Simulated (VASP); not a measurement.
# MoPdRu2 (P1) in VASP: single point with PBEsol

Aim: the single point of MoPdRu2 with PBEsol.

Everything below comes from runs of VASP 6.6.1. Logs are shortened: lines on timing, memory, paths and dates and some standing lists are left out, and cuts for length are marked.

**1. The cell of the first run**

The typed cell holds 4 atoms: a = 2.817 Å, b = 2.829 Å, c = 9.059 Å, α = 90.44°, β = 90.09°, γ = 118.82°.

**2. Single point, PBEsol (atoms moved at random and the cell strained at random)**

INCAR

```
ALGO = Normal
EDIFF = 1E-6
ENCUT = 520
GGA = PS
ISIF = 2
ISMEAR = 0
LASPH = T
LCHARG = F
LREAL = F
LWAVE = F
NBANDS = 34
NELM = 100
PREC = Accurate
SIGMA = 0.1
```

KPOINTS

```
k-points
0
Gamma
  14 14 4
```

POSCAR

```
MoPdRu2
1.0
    2.8171439359      0.0255433327     -0.0021632790
   -1.3864507929      2.4661930194     -0.0108316100
   -0.0069378348     -0.0441175136      9.0586775304
Mo Ru Pd
1 2 1
Direct
    0.0699209967     -0.0339569484      0.0077866945
    0.6067532628      0.3845435391      0.2326936402
    0.5976514029      0.2458971022      0.7699427731
    0.0590076775      0.0701829671      0.4895780165
```

Potentials or basis: VASP PAW PBE potentials, release 64 (Mo_sv, Ru_pv, Pd).

Command:

```console
> cat potpaw_PBE.64/Mo_sv/POTCAR potpaw_PBE.64/Ru_pv/POTCAR potpaw_PBE.64/Pd/POTCAR > POTCAR
> mpirun -np 1 vasp_std > vasp.out
```

OUTCAR:

```text
EDIFF = 1E-6
   ENCUT = 520
   GGA = PS
   ISIF = 2
   ISMEAR = 0
   LASPH = T
   LREAL = F
   NELM = 100
   PREC = Accurate

 ion  position               nearest neighbor table
   1  0.070  0.966  0.008-   2 2.46   3 2.53   2 2.56   3 2.81   3 2.84   2 2.95   2 3.40
   2  0.607  0.385  0.233-   1 2.46   1 2.56   4 2.70   4 2.89   1 2.95   4 2.99   1 3.40
   3  0.598  0.246  0.770-   1 2.53   1 2.81   1 2.84   4 2.87   4 3.00   4 3.28
   4  0.059  0.070  0.490-   2 2.70   3 2.87   2 2.89   2 2.99   3 3.00   3 3.28

  LATTYP: Found a triclinic cell.
 ALAT       =     2.8172605661
 B/A-ratio  =     1.7253522589
 C/A-ratio  =     3.7921154956
 COS(alpha) =     0.0004237886
 COS(beta)  =     0.2707175878
 COS(gamma) =     0.8602110423

  Lattice vectors:

 A1 = (  -2.8171439359,  -0.0255433327,   0.0021632790)
 A2 = (  -4.2035947288,   2.4406496867,  -0.0086683310)
 A3 = (  -2.8544484512,  -4.9393551906,  -9.0326877524)

Analysis of symmetry for initial positions (statically):
=====================================================================
 Subroutine PRICEL returns:
 Original cell was already a primitive cell.

 Routine SETGRP: Setting up the symmetry group for a
 triclinic supercell.

 Subroutine GETGRP returns: Found  1 space group operations
 (whereof  1 operations were pure point group operations)
 out of a pool of  2 trial point group operations.

The static configuration has the point symmetry C_1 .

Analysis of symmetry for dynamics (positions and initial velocities):
=====================================================================
 Subroutine PRICEL returns:
 Original cell was already a primitive cell.

 Routine SETGRP: Setting up the symmetry group for a
 triclinic supercell.

 Subroutine GETGRP returns: Found  1 space group operations
 (whereof  1 operations were pure point group operations)
 out of a pool of  2 trial point group operations.

The dynamic configuration has the point symmetry C_1 .

 Subroutine INISYM returns: Found  1 space group operations
 (whereof  1 operations are pure point group operations),
 and found     1 'primitive' translations

----------------------------------------------------------------------------------------

                                     Primitive cell

  volume of cell :      63.2556

  direct lattice vectors                    reciprocal lattice vectors
     2.817143936  0.025543333 -0.002163279     0.353170101  0.198551519  0.001237469
    -1.386450793  2.466193019 -0.010831610    -0.003656491  0.403436267  0.001962012
    -0.006937835 -0.044117514  9.058677530     0.000079967  0.000529811  0.110394031

  length of vectors
     2.817260566  2.829217407  9.058787617     0.405158435  0.403457608  0.110395331

  position of ions in fractional coordinates (direct lattice)
     0.069920997  0.966043052  0.007786694
     0.606753263  0.384543539  0.232693640
     0.597651403  0.245897102  0.769942773
     0.059007677  0.070182967  0.489578016

  ion indices of the primitive-cell ions
   primitive index   ion index
                 1           1
                 2           2
                 3           3
                 4           4

----------------------------------------------------------------------------------------

 KPOINTS: k-points

Automatic generation of k-mesh.
 Grid dimensions read from file:
 generate k-points for:   14   14    4

 Generating k-lattice:

  Cartesian coordinates                     Fractional coordinates (reciprocal lattice)
     0.025226436  0.014182251  0.000088391     0.071428571  0.000000000 -0.000000000
    -0.000261178  0.028816876  0.000140144    -0.000000000  0.071428571  0.000000000
     0.000019992  0.000132453  0.027598508     0.000000000  0.000000000  0.250000000

  Length of vectors
     0.028939888  0.028818401  0.027598833

  Shift w.r.t. Gamma in fractional coordinates (k-lattice)
     0.000000000  0.000000000  0.000000000

 Subroutine IBZKPT returns following result:
 ===========================================

 Found    396 irreducible k-points:

 Following reciprocal coordinates:
            Coordinates               Weight
  0.000000  0.000000  0.000000      1.000000
  0.071429 -0.000000 -0.000000      2.000000
  0.142857 -0.000000 -0.000000      2.000000
  0.214286 -0.000000 -0.000000      2.000000
  0.285714 -0.000000 -0.000000      2.000000
  0.357143 -0.000000 -0.000000      2.000000
[... 16 lines left out ...]
  0.000000  0.142857 -0.000000      2.000000
  0.071429  0.142857 -0.000000      2.000000
 [... further k-points ...]
   k-points           NKPTS =    396   k-points in BZ     NKDIM =    396   number of bands    NBANDS=     34
   number of dos      NEDOS =    301   number of ions     NIONS =      4
   total plane-waves  NPLWV =  40320
   dimension x,y,z NGX =    24 NGY =   24 NGZ =   70
   dimension x,y,z NGXF=    48 NGYF=   48 NGZF=  140
   ions per type =               1   2   1
   NGX,Y,Z   is equivalent  to a cutoff of  14.16, 14.10, 12.85 a.u.
   NGXF,Y,Z  is equivalent  to a cutoff of  28.32, 28.20, 25.69 a.u.
 SYSTEM =  unknown system
   PREC   = accura    normal or accurate (medium, high low for compatibility)
   ISTART =      0    job   : 0-new  1-cont  2-samecut
   ICHARG =      2    charge: 1-file 2-atom 10-const
   ISPIN  =      1    spin polarized calculation?
   LNONCOLLINEAR =      F non collinear calculations
   LSORBIT =      F    spin-orbit coupling
   LASPH  =      T    aspherical Exc in radial PAW
   ENCUT  =  520.0 eV  38.22 Ry    6.18 a.u.   5.24  5.26 16.84*2*pi/ulx,y,z
   NELM   =    100;   NELMIN=  2; NELMDL= -5     # of ELM steps
   EDIFF  = 0.1E-05   stopping-criterion for ELM
   LREAL  =      F    real-space projection
   EDIFFG = 0.1E-04   stopping-criterion for IOM
   NSW    =      0    number of steps for IOM
   IBRION =     -1    ionic relax: 0-MD 1-quasi-New 2-CG
   NFREE  =      0    steps in history (QN), initial steepest desc. (CG)
   ISIF   =      2    stress and relaxation
   ISYM   =      2    0-nonsym 1-usesym 2-fastsym
   POTIM  = 0.5000    time-step for ionic-motion
   TEBEG  =    0.0;   TEEND  =   0.0 temperature during run
   PSTRESS=    0.0 pullay stress
   NELECT =      52.0000    total number of electrons
   NUPDOWN=      -1.0000    fix difference up-down
   EMIN   =  10.00;   EMAX   =-10.00  energy-range for DOS
   EFERMI =   0.00;   METHOD = LEGACY
   ISMEAR =     0;   SIGMA  =   0.10  broadening in eV -4-tet -1-fermi 0-gaus
   EFERMI_NEDOS =   21; number of points for ismear=-14 and -15
   IALGO  =     38    algorithm
   IMIX   =      4    mixing-type and parameters
     AMIX     =   0.40;   BMIX     =  1.00
     AMIX_MAG =   1.60;   BMIX_MAG =  1.00
  volume/ion in A,a.u.               =      15.81       106.72
  Fermi-wavevector in a.u.,A,eV,Ry     =   1.533592  2.898068 31.999587  2.351903
  Thomas-Fermi vector in A             =   2.640637
   LORBIT       =      0    0 simple, 1 ext, 2 COOP (PROOUT), +10 PAW based schemes
   GGA     = PS    functional components
   LHFCALC =     F    Hartree Fock is set to
   AEXX    =    0.0000 exact exchange contribution
   IVDW    =     0    specifies the selected vdW correction
   LEPSILON=     F    determine dielectric tensor
   LRPA    =     F    only Hartree local field effects (RPA)
 non-spin polarized calculation
 Gauss-broadening in eV      SIGMA  =   0.10
  energy-cutoff  :      520.00
  volume of cell :       63.26
 maximum number of plane-waves:      1724
 NGX is ok and might be reduce to    24
   NGX = 11   NGY = 11   NGZ = 33

 number of electron      51.9999998 magnetization

 Free energy of the ion-electron system (eV)
  ---------------------------------------------------
  ext. energy  EPLUGINS =         0.00000000
  ---------------------------------------------------
  free energy    TOTEN  =       -36.83352300 eV

  energy without entropy =      -36.80560563  energy(sigma->0) =      -36.81956432

 E-fermi :  10.2136     XC(G=0): -13.2302

 val. band max:       10.2128097760   @ k =  -0.2857   0.0714   0.5000
 cond. band min:      10.2153303155   @ k =  -0.2857   0.2857   0.2500
 fundamental gap:      0.0025205395
 Fermi energy:        10.2136320464

 k-point     1 :       0.0000    0.0000    0.0000
  band No.  band energies     occupation
      1     -50.7250      2.00000
      2     -32.4926      2.00000
      3     -32.2384      2.00000
      4     -32.1913      2.00000
      5     -32.1312      2.00000
      6     -32.0191      2.00000
[... 26 lines left out ...]
     33      12.4267      0.00000
     34      13.4548      0.00000

 k-point     2 :       0.0714   -0.0000   -0.0000
  band No.  band energies     occupation
      1     -50.7180      2.00000
      2     -32.4893      2.00000
      3     -32.2361      2.00000
      4     -32.2128      2.00000
      5     -32.1381      2.00000
      6     -32.0416      2.00000
[... 26 lines left out ...]
     33      12.5037      0.00000
     34      14.1200      0.00000

 k-point     3 :       0.1429   -0.0000   -0.0000
  band No.  band energies     occupation
      1     -50.6982      2.00000
      2     -32.4805      2.00000
      3     -32.2776      2.00000
      4     -32.2271      2.00000
      5     -32.1551      2.00000
      6     -32.1043      2.00000
[... 26 lines left out ...]
     33      12.5853      0.00000
     34      15.3985      0.00000

 k-point     4 :       0.2143   -0.0000   -0.0000
  band No.  band energies     occupation
      1     -50.6695      2.00000
      2     -32.4693      2.00000
      3     -32.3683      2.00000
      4     -32.2257      2.00000
      5     -32.1856      2.00000
      6     -32.1776      2.00000
[... 26 lines left out ...]
     33      12.6630      0.00000
     34      16.8277      0.00000

 k-point     5 :       0.2857   -0.0000   -0.0000
  band No.  band energies     occupation
      1     -50.6375      2.00000
      2     -32.4863      2.00000
      3     -32.4394      2.00000
      4     -32.3039      2.00000
      5     -32.2034      2.00000
      6     -32.1929      2.00000
[... 621 lines left out ...]
 k-point    22 :      -0.0714    0.0714   -0.0000
  band No.  band energies     occupation
      1     -50.7174      2.00000
      2     -32.4891      2.00000
      3     -32.2351      2.00000
      4     -32.1993      2.00000
      5     -32.1537      2.00000
      6     -32.0292      2.00000
[... 26 lines left out ...]
     33      13.0692      0.00000
     34      13.5105      0.00000

 k-point    23 :       0.0000    0.1429   -0.0000
  band No.  band energies     occupation
      1     -50.6990      2.00000
      2     -32.4805      2.00000
      3     -32.2598      2.00000
      4     -32.2259      2.00000
      5     -32.1712      2.00000
      6     -32.0754      2.00000
[... 26 lines left out ...]
     33      12.6183      0.00000
     34      15.1361      0.00000

 k-point    24 :       0.0714    0.1429   -0.0000
  band No.  band energies     occupation
      1     -50.6823      2.00000
      2     -32.4732      2.00000
      3     -32.3189      2.00000
      4     -32.2202      2.00000
      5     -32.1802      2.00000
      6     -32.1338      2.00000
[... 26 lines left out ...]
     33      12.4533      0.00000
     34      16.2149      0.00000

 [... further k-points ...]
[... 5 lines left out ...]
  --------------------------------------------------------------------------------------
  -------------------------------------------------------------------------------------
  Total       -7.2723761     -6.7743189     -5.9187509      0.9927978     -0.5485190     -0.2713202
  in kB     -184.1994240   -171.5843109   -149.9139327     25.1462228    -13.8932426     -6.8721721
  external PRESSURE =    -168.5658892 kB  Pullay stress =       0.0000000 kB

 VOLUME and BASIS-vectors are now :
 -----------------------------------------------------------------------------
  energy-cutoff  :      520.00
  volume of cell :       63.26
      direct lattice vectors                 reciprocal lattice vectors
     2.817143936  0.025543333 -0.002163279     0.353170101  0.198551519  0.001237469
    -1.386450793  2.466193019 -0.010831610    -0.003656491  0.403436267  0.001962012
    -0.006937835 -0.044117514  9.058677530     0.000079967  0.000529811  0.110394031

 POSITION                                       TOTAL-FORCE (eV/Angst)
 -----------------------------------------------------------------------------------
     -1.14245      2.38389      0.05992        -0.858683      0.253223     -1.267852
      1.17455      0.95359      2.10242         0.812317     -0.363909      0.831876
      1.33740      0.58773      6.97071         0.404502      0.155671     -0.056594
      0.06553      0.15299      4.43404        -0.358136     -0.044985      0.492570
 -----------------------------------------------------------------------------------
    total drift:                               -0.000155      0.000259     -0.000022

  FREE ENERGIE OF THE ION-ELECTRON SYSTEM (eV)
  ---------------------------------------------------
  free  energy   TOTEN  =       -36.8335230040 eV

  energy  without entropy=      -36.8056056289  energy(sigma->0) =      -36.81956432
```

Run time: 5.9 min. Hardware: 1 thread of Intel Xeon 6975P-C (Granite Rapids), shared host; peak memory 0.84 GiB.

Results:

```
Free energy            : -36.8335 eV
Pressure               : -16.9 GPa
Largest force          : 1.552 eV/Å
Band gap on the k mesh : zero (band 26 reaches 11.52 eV, above the bottom of band 27 at 9.38 eV)
```

Forces in eV/Å, atoms in the order of the input:
```
Mo  -0.859  0.253 -1.268
Ru   0.812 -0.364  0.832
Ru   0.405  0.156 -0.057
Pd  -0.358 -0.045  0.493
```

Caveat: the cell differs from its parent crystal (atoms moved at random and the cell strained at random); the PAW data sets were made with another functional, which shifts forces and pressure a little.
